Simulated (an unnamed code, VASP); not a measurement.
## Cross-check of BeTe between VASP and the unnamed code

Aim: how closely do two programs agree when they are given the same cell, functional and k mesh? The cell comes out of the VASP series on this material, whose earlier steps may have relaxed, scaled or displaced it; both programs get it as it stands.

Calculated with the unnamed code; plane waves, with VASP 6.6.1 beside it; relaxation of cell and atoms at PBEsol, spin-orbit coupling.

## Step 1: Set-up

The structure is cubic, space group F-43m (No. 216). Conventional cell: a = 5.615 Å, b = 5.615 Å, c = 5.615 Å, α = 90.00°, β = 90.00°, γ = 90.00°. Te has 4 Be at 2.43 Å nearest. Nearest to Be lie 4 Te at 2.43 Å. Farther neighbours and most contacts between anions are not listed.

## Step 2: unnamed code: relaxation of cell and atoms, PBEsol, spin-orbit coupling

The unnamed code runs on its fully relativistic PAW (standard-fr) files.

The relaxed volume is the usual yardstick between codes: its relative difference is about their pressure difference at one cell divided by the bulk modulus.

Contents of input.yaml:

```yaml
crystal:
  lattice:
    - [0.0, 2.8074080074, 2.8074080074]
    - [2.8074080074, 0.0, 2.8074080074]
    - [2.8074080074, 2.8074080074, 0.0]
  atoms:
    - { symbol: Te, position: [0.75, 0.75, 0.75] }
    - { symbol: Be, position: [0.0, 0.0, 0.0] }
hamiltonian:
  xc: pbesol
  pseudopotentials: { kind: paw_fr }
magnetization:
  noncollinear: true
  spin_orbit: true
kpoints:
  mp_grid: { grid: [6, 6, 6] }
scf:
  occupations: { method: gaussian, width: 0.03 }
relax:
  f_tol: 0.01
  max_steps: 60
  cell: { stress_tol: 0.05 }
output:
  forces: true
  stress: true
```

Launch:

```console
> dft run input.yaml --threads 4 --pin off --max-ram 9216MiB --backend cpu --events-out ev --progress --plain --runs-dir out
```

Numbers of over 12 decimals in the logs are rounded to 6 here.

The log of the run:

```text
Engine: dft, aarch64-unknown-linux-gnu
Pseudopotentials: kind: paw_fr
Pseudopotential: Te, paw_fr, valence charge 16, recommended cutoff 420 eV (normal), Te.paw#standard-fr
Pseudopotential: Be, paw_fr, valence charge 2, recommended cutoff 420 eV (normal), Be.paw#standard-fr
Functional definition: PBEsol
  exchange = pbesol_x
  correlation = pbesol_c
non-collinear run that drives no moment, with spin-orbit: no starting moment large enough to seed its density (crystal.atoms[].spin), no starting occupations that ask for one, no magnetisation constraint and no magnetic field, so the semilocal B_xc is pinned to zero
Crystal: 2 atoms, lattice volume = 44.253 Å³
Basis set: ecut = 420 eV, 893 PW (Γ), exchange–correlation on 54×54×54 points (8 copies of the dense FFT grid, shifted against one another)
Bands: 26, of which v1, the nominal top of the filled ones, is band 18 counted from 1 (17 counted from 0)
Symmetry: 24 space group operations + 24 with time reversal
Magnetic group: BNS 216.75 (UNI 1577), of the structure as read, at distance tolerance 3.5e-5 Å
k-points: 16 of 216 (time reversal used)
Projection manifold: j_resolved (fully-relativistic pseudo-atomic orbitals)
Non-local potential: Te, projectors of the file, l = 0: 2, l = 1: 4, l = 2: 4, l = 3: 4
Non-local potential: Be, projectors of the file, l = 0: 2, l = 1: 4, l = 2: 2
PAW form: soft (Blöchl's): semilocal exchange-correlation on the pseudo side does not see the compensation charge
PAW frozen core: Te, regenerated for the run's functional, and the local potential with it (the file was generated under x = pbe(κ = 0.804, μ = 0.219515), c = pbe(β = 0.066725))
PAW frozen core: Be, regenerated for the run's functional, and the local potential with it (the file was generated under x = pbe(κ = 0.804, μ = 0.219515), c = pbe(β = 0.066725))
PAW one-centre angular grid: Te, 590 points (default); XC on 64 Gauss nodes
PAW one-centre angular grid: Be, 110 points (default); XC on 64 Gauss nodes
Initial density: superposition of atomic densities (chi_scale 0.1, normalization cell, long waves kept (reshape's long-wave potential 0.00 eV rms))
Initial wavefunctions: pseudopotential atomic-orbital guess
Functional: x = pbesol(κ = 0.804, μ = 0.123457), c = pbesol(β = 0.046)
SCF iter   1: F=—  HF=-6995.342499 eV  |F-HF|=—  |Δ(HF+E_count)|=         —  Δρ=2.91e-2  dr2=4.67e-1  dr2_m=0.00e0 (ungated)  ethr=3.10e-3  |M|=0.00e0 ∫|m|=0.00e0 μB  |m|>n=0.0e0 m-floor=0.0e0 τ_xc=0.0e0  β_m=0.30  ⟨swp⟩=9.9  Hψ=2798  notcnv=0
preconditioner: auto → none  [insulator: Δε(μ)=1.634 eV  Ē_g=10.292 eV  σ=0.030 eV  W_gap=1.00  n_scr=14 (ndim 8)  ℏωp=15.8 eV  f_vac=0.000  D(μ)=0.00/eV (n_scr^D=0)  ε∞_Penn≈3.4]
SCF iter   2: F=—  HF=-6995.238326 eV  |F-HF|=—  |Δ(HF+E_count)|=   1.04e-1  Δρ=1.80e-2  dr2=1.59e-1  dr2_m=0.00e0 (ungated)  ethr=2.59e-3  |M|=0.00e0 ∫|m|=0.00e0 μB  |m|>n=0.0e0 m-floor=0.0e0 τ_xc=0.0e0  β_m=0.51  ⟨swp⟩=1.9  Hψ=610  notcnv=0  defer=36
SCF iter   3: F=—  HF=-6995.197183 eV  |F-HF|=—  |Δ(HF+E_count)|=   4.11e-2  Δρ=2.61e-3  dr2=2.51e-3  dr2_m=0.00e0 (ungated)  ethr=8.83e-4  |M|=0.00e0 ∫|m|=0.00e0 μB  |m|>n=0.0e0 m-floor=0.0e0 τ_xc=0.0e0  β_m=0.64  ⟨swp⟩=2.1  Hψ=556  notcnv=0  defer=44
SCF iter   4: F=—  HF=-6995.197428 eV  |F-HF|=—  |Δ(HF+E_count)|=   2.45e-4  Δρ=6.30e-4  dr2=2.50e-4  dr2_m=0.00e0 (ungated)  ethr=1.39e-5  |M|=0.00e0 ∫|m|=0.00e0 μB  |m|>n=0.0e0 m-floor=0.0e0 τ_xc=0.0e0  β_m=0.70  ⟨swp⟩=2.1  Hψ=583  notcnv=0  defer=44
SCF iter   5: F=—  HF=-6995.197335 eV  |F-HF|=—  |Δ(HF+E_count)|=   9.22e-5  Δρ=1.76e-4  dr2=1.41e-5  dr2_m=0.00e0 (ungated)  ethr=1.39e-6  |M|=0.00e0 ∫|m|=0.00e0 μB  |m|>n=0.0e0 m-floor=0.0e0 τ_xc=0.0e0  β_m=0.66  ⟨swp⟩=2.1  Hψ=655  notcnv=0  defer=44
SCF iter   6: F=—  HF=-6995.197334 eV  |F-HF|=—  |Δ(HF+E_count)|=   1.48e-6  Δρ=4.60e-5  dr2=1.27e-6  dr2_m=0.00e0 (ungated)  ethr=7.84e-8  |M|=0.00e0 ∫|m|=0.00e0 μB  |m|>n=0.0e0 m-floor=0.0e0 τ_xc=0.0e0  β_m=0.83  ⟨swp⟩=2.8  Hψ=684  notcnv=0  defer=44
SCF iter   7: F=-6995.197334 eV  HF=-6995.197334 eV  |F-HF|=4.13e-9  |Δ(HF+E_count)|=   3.53e-7  Δρ=3.95e-6  dr2=7.90e-9  dr2_m=0.00e0 (ungated)  ethr=5.56e-10  |M|=0.00e0 ∫|m|=0.00e0 μB  |m|>n=0.0e0 m-floor=0.0e0 τ_xc=0.0e0  ⟨swp⟩=3.0  Hψ=1552  notcnv=0
SCF 1 converged in 7 iterations: F = -6995.197334 eV  dr2 = 7.90e-9
  greatest PAW one-centre occupation: 0.998 electrons in one spin orbital (limit 2), on the Te atom at site 0 (counted from 0), in its partial waves of l = 2
relax step   1: F+E_penalty+E_count = -6995.19733366 eV  Δ(F+E_penalty+E_count) = +0.000e0 eV  max|allowed force component| = 1.388e-16 eV/Å  Δτ_max = 0.0000 Å  P = -0.262 GPa  Ω = 44.253 Å³  (7 SCF iters, dr2 threshold 1.00e-7 eV, accepted)
[...]
relax step   2: F+E_penalty+E_count = -6995.19751080 eV  Δ(F+E_penalty+E_count) = -1.771e-4 eV  max|allowed force component| = 6.722e-17 eV/Å  Δτ_max = 0.0000 Å  P = +0.097 GPa  Ω = 43.989 Å³  energy of the carried Pulay correction = +3.901e-5 eV  (4 SCF iters, dr2 threshold 1.71e-7 eV, accepted)
[...]
relax step   3: F+E_penalty+E_count = -6995.19752139 eV  Δ(F+E_penalty+E_count) = -1.058e-5 eV  max|allowed force component| = 5.132e-17 eV/Å  Δτ_max = 0.0000 Å  P = -0.001 GPa  Ω = 44.060 Å³  energy of the carried Pulay correction = +2.850e-5 eV  (4 SCF iters, dr2 threshold 2.34e-8 eV, accepted)
[...]
relax step   4: F+E_penalty+E_count = -6995.19750394 eV  Δ(F+E_penalty+E_count) = +1.745e-5 eV  max|allowed force component| = 4.134e-17 eV/Å  Δτ_max = 0.0000 Å  P = -0.001 GPa  Ω = 44.060 Å³  stress off target by 1.17e-3 GPa  SCF on the basis re-selected at this cell (its energy is not comparable with the rows above)  (6 SCF iters)
basis re-selected at this cell: Δ(F+E_penalty+E_count) = +1.745e-5 eV, ΔP = -0.000 GPa vs the last step (what re-selecting the basis moved, of the pressure what is left beyond the Pulay correction that the steps carried, after the strain that the cell walked since its last selection, with what the two solves' SCF thresholds leave and, on support functions, any second-order correction that the steps lacked; it is no m [...]
SCF converged after 6 iterations
Magnetization: |M| = 0.0000 μB,  M = (+0.0000, +0.0000, +0.0000) μB
Absolute magnetization: 0.0000 μB (∫|m|)
  site 0: m = (+0.0000, +0.0000, +0.0000) μB, |m| = 0.0000 μB  (R = 1.00 Å)
  site 1: m = (+0.0000, +0.0000, +0.0000) μB, |m| = 0.0000 μB  (R = 1.00 Å)
Free energy (F): -6995.197504 eV
Harris-Foulkes:  -6995.197504 eV  (|F-HF|=1.00e-11)
Internal energy: -6995.197504 eV  (E = F + TS)
E sigma→0 (E₀):  -6995.197504 eV
Fermi energy:    8.562768 eV
--- Per-component energies (eV) ---
  E_band       = -266.319317
  E_kinetic    = 200.772733
  E_local      = -1361.007569  (includes V_loc(G=0)·N_el)
  E_nonlocal   = -302.219720
  E_hartree    = 852.048221
  E_xc         = -142.672037
  E_vxc        = -124.618584  (∫ρ·V_xc dr)
  E_paw        = -4645.793944  (= ΣΔE_a)
  E_vpaw       = -383.342316  (= ΣTr[D̂ρ^β])
  E_aug_tail   = -0.000202  (compensation charges beyond the density's cutoff)
  E_ewald      = -1596.712935
  E_core_change = 0.387950  (= ΣΔE_core)
  E_smearing   = -0.000000  (= −TS)
  E_closure    = -0.000000  (closes the sum)
  Σ components = -6995.197504   (vs F -6995.197504, Δ=0.00e0)
--- Forces (eV/Å), atoms counted from 1 ---
  atom   1  Te     0.00000000     0.00000000     0.00000000
  atom   2  Be    -0.00000000    -0.00000000     0.00000000
  max |Σ_I F_I| component: 1.12e-16 eV/Å
--- Stress (GPa, compression-positive) ---
       -0.001168      -0.000000       0.000000
        0.000000      -0.001168       0.000000
        0.000000       0.000000      -0.001168
  P = ⅓ Tr σ = -0.0012 GPa (-0.012 kbar)
--- Relaxed structure (3 steps of the walk, 3 accepted, 1 SCFs on fresh bases) ---
  F+E_penalty+E_count = -6995.19750394 eV   max|allowed force component| = 4.134e-17 eV/Å   (the final SCF, on the basis selected at the relaxed cell)
  cell:  # Å, volume = 44.0600 Å³
    - [0, 2.803313, 2.803313]
    - [2.803313, 0, 2.803313]
    - [2.803313, 2.803313, 0]
  atoms:
    - { symbol: Te, position: [0.750000, 0.750000, 0.750000] }
    - { symbol: Be, position: [0, 0, 0] }
```

The job ended after 4.9 s (4 threads of Arm Neoverse V1, shared host; peak memory 0.45 GiB; 16 s of CPU time).

## Step 3: VASP: relaxation of cell and atoms, PBEsol, spin-orbit coupling

The same cell, functional, mesh and smearing now go to VASP, with its own data sets and cutoff.

Lines of VASP's logs that name or quote its potential files are left out.

Contents of INCAR:

```
SYSTEM = BeTe
PREC = Accurate
ENCUT = 450
EDIFF = 1E-06
NELM = 100
ISMEAR = 0
SIGMA = 0.03
LREAL = .FALSE.
ALGO = Normal
GGA = PS
LNONCOLLINEAR = .TRUE.
MAGMOM = 0 0 0 0 0 0
NBANDS = 20
GGA_COMPAT = .FALSE.
LASPH = .TRUE.
LSORBIT = .TRUE.
LORBIT = 11
LWAVE = .FALSE.
LCHARG = .FALSE.
KPAR = 2
IBRION = 2
NSW = 50
ISIF = 3
EDIFFG = -0.01
```

Contents of POSCAR:

```
BeTe
1.0
    0.0000000000      2.8074080074      2.8074080074
    2.8074080074      0.0000000000      2.8074080074
    2.8074080074      2.8074080074      0.0000000000
Te Be
1 1
Direct
    0.7500000000      0.7500000000      0.7500000000
    0.0000000000      0.0000000000      0.0000000000
```

Contents of KPOINTS:

```
Automatic mesh
0
Gamma
6 6 6
0 0 0
```

The projector-augmented-wave data sets are Te and Be (PBE family, release 64).

Launch:

```console
> mpirun -np 2 vasp_ncl
```

The log of the run:

```text
[banner, memory and clock lines left out]
running    2 mpi-ranks, on    1 nodes
 distrk:  each k-point on    1 cores,    2 groups
 distr:  one band on    1 cores,    1 groups

 POSCAR found type information on POSCAR TeBe
 POSCAR found :  2 types and       2 ions
|                                                                             |
|               ----> ADVICE to this user running VASP <----                  |
|                                                                             |
|     You enforced a specific xc type in the INCAR file but a different       |
|     [... a line on the potential file left out ...]
|     I HOPE YOU KNOW WHAT YOU ARE DOING!                                     |
|                                                                             |

 LDA part: xc-table for (Slater+PW92), standard interpolation
 POSCAR, INCAR and KPOINTS ok, starting setup
 FFT: planning ... GRIDC
 FFT: planning ... GRID_SOFT
 FFT: planning ... GRID
 WAVECAR not read
 entering main loop
       N       E                     dE             d eps       ncg     rms          rms(c)
DAV:   1     0.211938844337E+02    0.21194E+02   -0.25966E+03   880   0.577E+02
DAV:   2    -0.669807211839E+01   -0.27892E+02   -0.25736E+02  1176   0.108E+02
DAV:   3    -0.840914655228E+01   -0.17111E+01   -0.16953E+01  1156   0.277E+01
DAV:   4    -0.843716973197E+01   -0.28023E-01   -0.28013E-01  1164   0.395E+00
DAV:   5    -0.843763985131E+01   -0.47012E-03   -0.47011E-03  1116   0.473E-01    0.490E+00
DAV:   6    -0.833271994929E+01    0.10492E+00   -0.34394E-02  1076   0.134E+00    0.297E+00
DAV:   7    -0.829753997884E+01    0.35180E-01   -0.30508E-02  1144   0.114E+00    0.188E+00
DAV:   8    -0.829517260017E+01    0.23674E-02   -0.54145E-03  1144   0.477E-01    0.274E-01
DAV:   9    -0.829518748487E+01   -0.14885E-04   -0.83132E-04  1076   0.219E-01    0.501E-02
DAV:  10    -0.829524073501E+01   -0.53250E-04   -0.79604E-05  1032   0.638E-02    0.148E-02
DAV:  11    -0.829524899026E+01   -0.82553E-05   -0.96897E-06  1076   0.215E-02    0.801E-03
DAV:  12    -0.829524940477E+01   -0.41452E-06   -0.34667E-07   924   0.429E-03
   1 F= -.82952494E+01 E0= -.82952494E+01  d E =-.829525E+01  mag=     0.0000     0.0000     0.0000
 curvature:   0.00 expect dE= 0.000E+00 dE for cont linesearch  0.000E+00
 trial: gam= 0.00000 g(F)=  0.378E-47 g(S)=  0.123E-05 ort = 0.000E+00 (trialstep = 0.100E+01)
 search vector abs. value=  0.123E-05
 reached required accuracy - stopping structural energy minimisation
```

OUTCAR, selected parts (step 3):

```text
ion  position               nearest neighbor table
   1  0.750  0.750  0.750-   2 2.43   2 2.43   2 2.43   2 2.43
   2  0.000  0.000  0.000-   1 2.43   1 2.43   1 2.43   1 2.43

  LATTYP: Found a face centered cubic cell.
 ALAT       =     5.6148160148

 Subroutine GETGRP returns: Found 24 space group operations
 (whereof 24 operations were pure point group operations)

The static configuration has the point symmetry T_d .

 Found     22 irreducible k-points:

   k-points           NKPTS =     22   k-points in BZ     NKDIM =     22   number of bands    NBANDS=     20

   dimension x,y,z NGX =    28 NGY =   28 NGZ =   28
   dimension x,y,z NGXF=    56 NGYF=   56 NGZF=   56

   ENCUT  =  450.0 eV  33.07 Ry    5.75 a.u.   6.87  6.87  6.87*2*pi/ulx,y,z

   NELECT =       8.0000    total number of electrons

 k-points in reciprocal lattice and weights: Automatic mesh
   0.00000000  0.00000000  0.00000000       0.005
   0.16666667  0.00000000  0.00000000       0.019
  -0.16666667  0.00000000  0.00000000       0.019
   0.33333333  0.00000000  0.00000000       0.019
  -0.33333333  0.00000000  0.00000000       0.019
   0.50000000  0.00000000  0.00000000       0.019
   0.16666667  0.16666667  0.00000000       0.028
   0.33333333  0.16666667  0.00000000       0.056
  -0.33333333 -0.16666667  0.00000000       0.056
[...]
-0.33333333  0.33333333  0.16666667       0.111
  -0.33333333  0.50000000  0.16666667       0.056

 average (electrostatic) potential at core
       1 -88.4920       2 -34.7970

 E-fermi :   5.5557

 k-point     1 :       0.0000    0.0000    0.0000
  band No.  band energies     occupation
    ...
      4       4.4844      1.00000
      5       5.4010      1.00000
      6       5.4010      1.00000
      7       5.4010      1.00000
      8       5.4010      1.00000
      9       8.6672      0.00000
     10       8.6672      0.00000
     11       8.7193      0.00000
     12       8.7193      0.00000
     13       8.7193      0.00000
    ...

 k-point     2 :       0.1667    0.0000    0.0000
  band No.  band energies     occupation
    ...
      4       2.9927      1.00000
      5       4.5007      1.00000
      6       4.5007      1.00000
      7       4.9866      1.00000
      8       4.9881      1.00000
      9       8.5488      0.00000
     10       8.5488      0.00000
     11       9.2032      0.00000
     12       9.2032      0.00000
     13       9.2823      0.00000
    ...

 k-point     3 :      -0.1667    0.0000    0.0000
  band No.  band energies     occupation
    ...
      4       2.9927      1.00000
      5       4.5007      1.00000
      6       4.5007      1.00000
      7       4.9866      1.00000
      8       4.9881      1.00000
      9       8.5488      0.00000
     10       8.5488      0.00000
     11       9.2032      0.00000
     12       9.2032      0.00000
     13       9.2823      0.00000
    ...

  Total        0.0041268      0.0041268      0.0041268      0.0000000      0.0000000      0.0000000
  in kB        0.1494095      0.1494095      0.1494095      0.0000000      0.0000000      0.0000000
  external PRESSURE =       0.1494095 kB  Pullay stress =       0.0000000 kB

  energy-cutoff  :      450.00
  volume of cell :       44.25
      direct lattice vectors                 reciprocal lattice vectors
     0.000000000  2.807408007  2.807408007    -0.178100226  0.178100226  0.178100226
     2.807408007  0.000000000  2.807408007     0.178100226 -0.178100226  0.178100226
     2.807408007  2.807408007  0.000000000     0.178100226  0.178100226 -0.178100226

 POSITION                                       TOTAL-FORCE (eV/Angst)
 -----------------------------------------------------------------------------------
      4.21111      4.21111      4.21111         0.000000      0.000000      0.000000
      0.00000      0.00000      0.00000        -0.000000     -0.000000     -0.000000
 -----------------------------------------------------------------------------------
    total drift:                               -0.000000     -0.000000     -0.000000

  FREE ENERGIE OF THE ION-ELECTRON SYSTEM (eV)
  ---------------------------------------------------
  free  energy   TOTEN  =        -8.2952494048 eV

  energy  without entropy=       -8.2952494048  energy(sigma->0) =       -8.29524940

 reached required accuracy - stopping structural energy minimisation

 Spin-Orbit-Coupling matrix elements
 Ion:    1  E_soc:     -0.1735489
 Ion:    2  E_soc:     -0.0000083

 total charge
# of ion       s       p       d       tot
------------------------------------------
    1        1.332   2.143   0.034   3.509
    2        0.372   0.578   0.000   0.951
--------------------------------------------------
tot          1.705   2.721   0.034   4.460

 magnetization (x)
# of ion       s       p       d       tot
------------------------------------------
    1       -0.000  -0.000   0.000  -0.000
    2        0.000  -0.000   0.000  -0.000
--------------------------------------------------
tot          0.000  -0.000   0.000  -0.000

 magnetization (y)
# of ion       s       p       d       tot
------------------------------------------
    1       -0.000   0.000   0.000   0.000
    2        0.000  -0.000   0.000  -0.000
--------------------------------------------------
tot         -0.000  -0.000   0.000  -0.000

 magnetization (z)
# of ion       s       p       d       tot
------------------------------------------
    1       -0.000   0.000  -0.000   0.000
    2        0.000  -0.000   0.000   0.000
--------------------------------------------------
tot          0.000  -0.000  -0.000   0.000

[... 3 further parts left out ...]
```

CONTCAR:

```
BeTe
   1.00000000000000
     0.0000000000000000    2.8074080073999998    2.8074080073999998
     2.8074080073999998    0.0000000000000000    2.8074080073999998
     2.8074080073999998    2.8074080073999998    0.0000000000000000
  Te              Be
     1     1
Direct
     0.7500000000000000    0.7500000000000000    0.7500000000000000
     0.0000000000000000    0.0000000000000000    0.0000000000000000
```

## Step 4: Differences

Known differences besides the PAW data sets themselves: spin-orbit coupling enters by fully relativistic files in the unnamed code and inside the spheres in VASP; both relaxations stop at a tolerance, which leaves soft axes loose, and VASP keeps its plane-wave basis; the data sets hold 18 valence electrons in the unnamed code (fully relativistic PAW (standard-fr) files) and 8 in VASP; the cutoff is 420 eV in the unnamed code and 450 eV in VASP; the unnamed code makes its cores anew for this functional, VASP keeps those of its PBE data sets; the unnamed code adds a Pulay correction to the stress that steers its cell, VASP none. Total energies have different zeros and are not compared.

Both answers:

```tsv
quantity	unnamed code	VASP	difference
volume (Å³)	44.06	44.25	-0.44 %
edge a after relaxation, in the typed setting (Å)	3.965	3.970	-0.15 %
```

The walks stopped with 0.00 GPa left in the unnamed code and 0.01 GPa in VASP; each walk ends within a tolerance, so the volume difference is uncertain by about these residues over the bulk modulus, most in soft cells.

## Step 5: Results

```
difference in volume (relaxation of cell and atoms, PBEsol, spin-orbit coupling) : -0.44 %
```

The difference in volume is -0.44 % (relaxation of cell and atoms, PBEsol, spin-orbit coupling), within the 1.2 % picked in this series as the mark of a large difference, as far as the stopping tolerances let one tell. Differences of this kind measure data sets and numerical settings, not the functional's error against experiment.

[Lines on the potential files, build, host, timing and source positions are cut from VASP's logs without a mark.]

[Logs are printed without paths, hosts, clocks, repeated set-up lines and the standing remarks that a program may print on its own settings, such as how far it seeks lower states.]

[Hosts, paths, dates, database ids (printed as entryN), source tags and the programs' standing remarks are cut or masked in the printed files.]
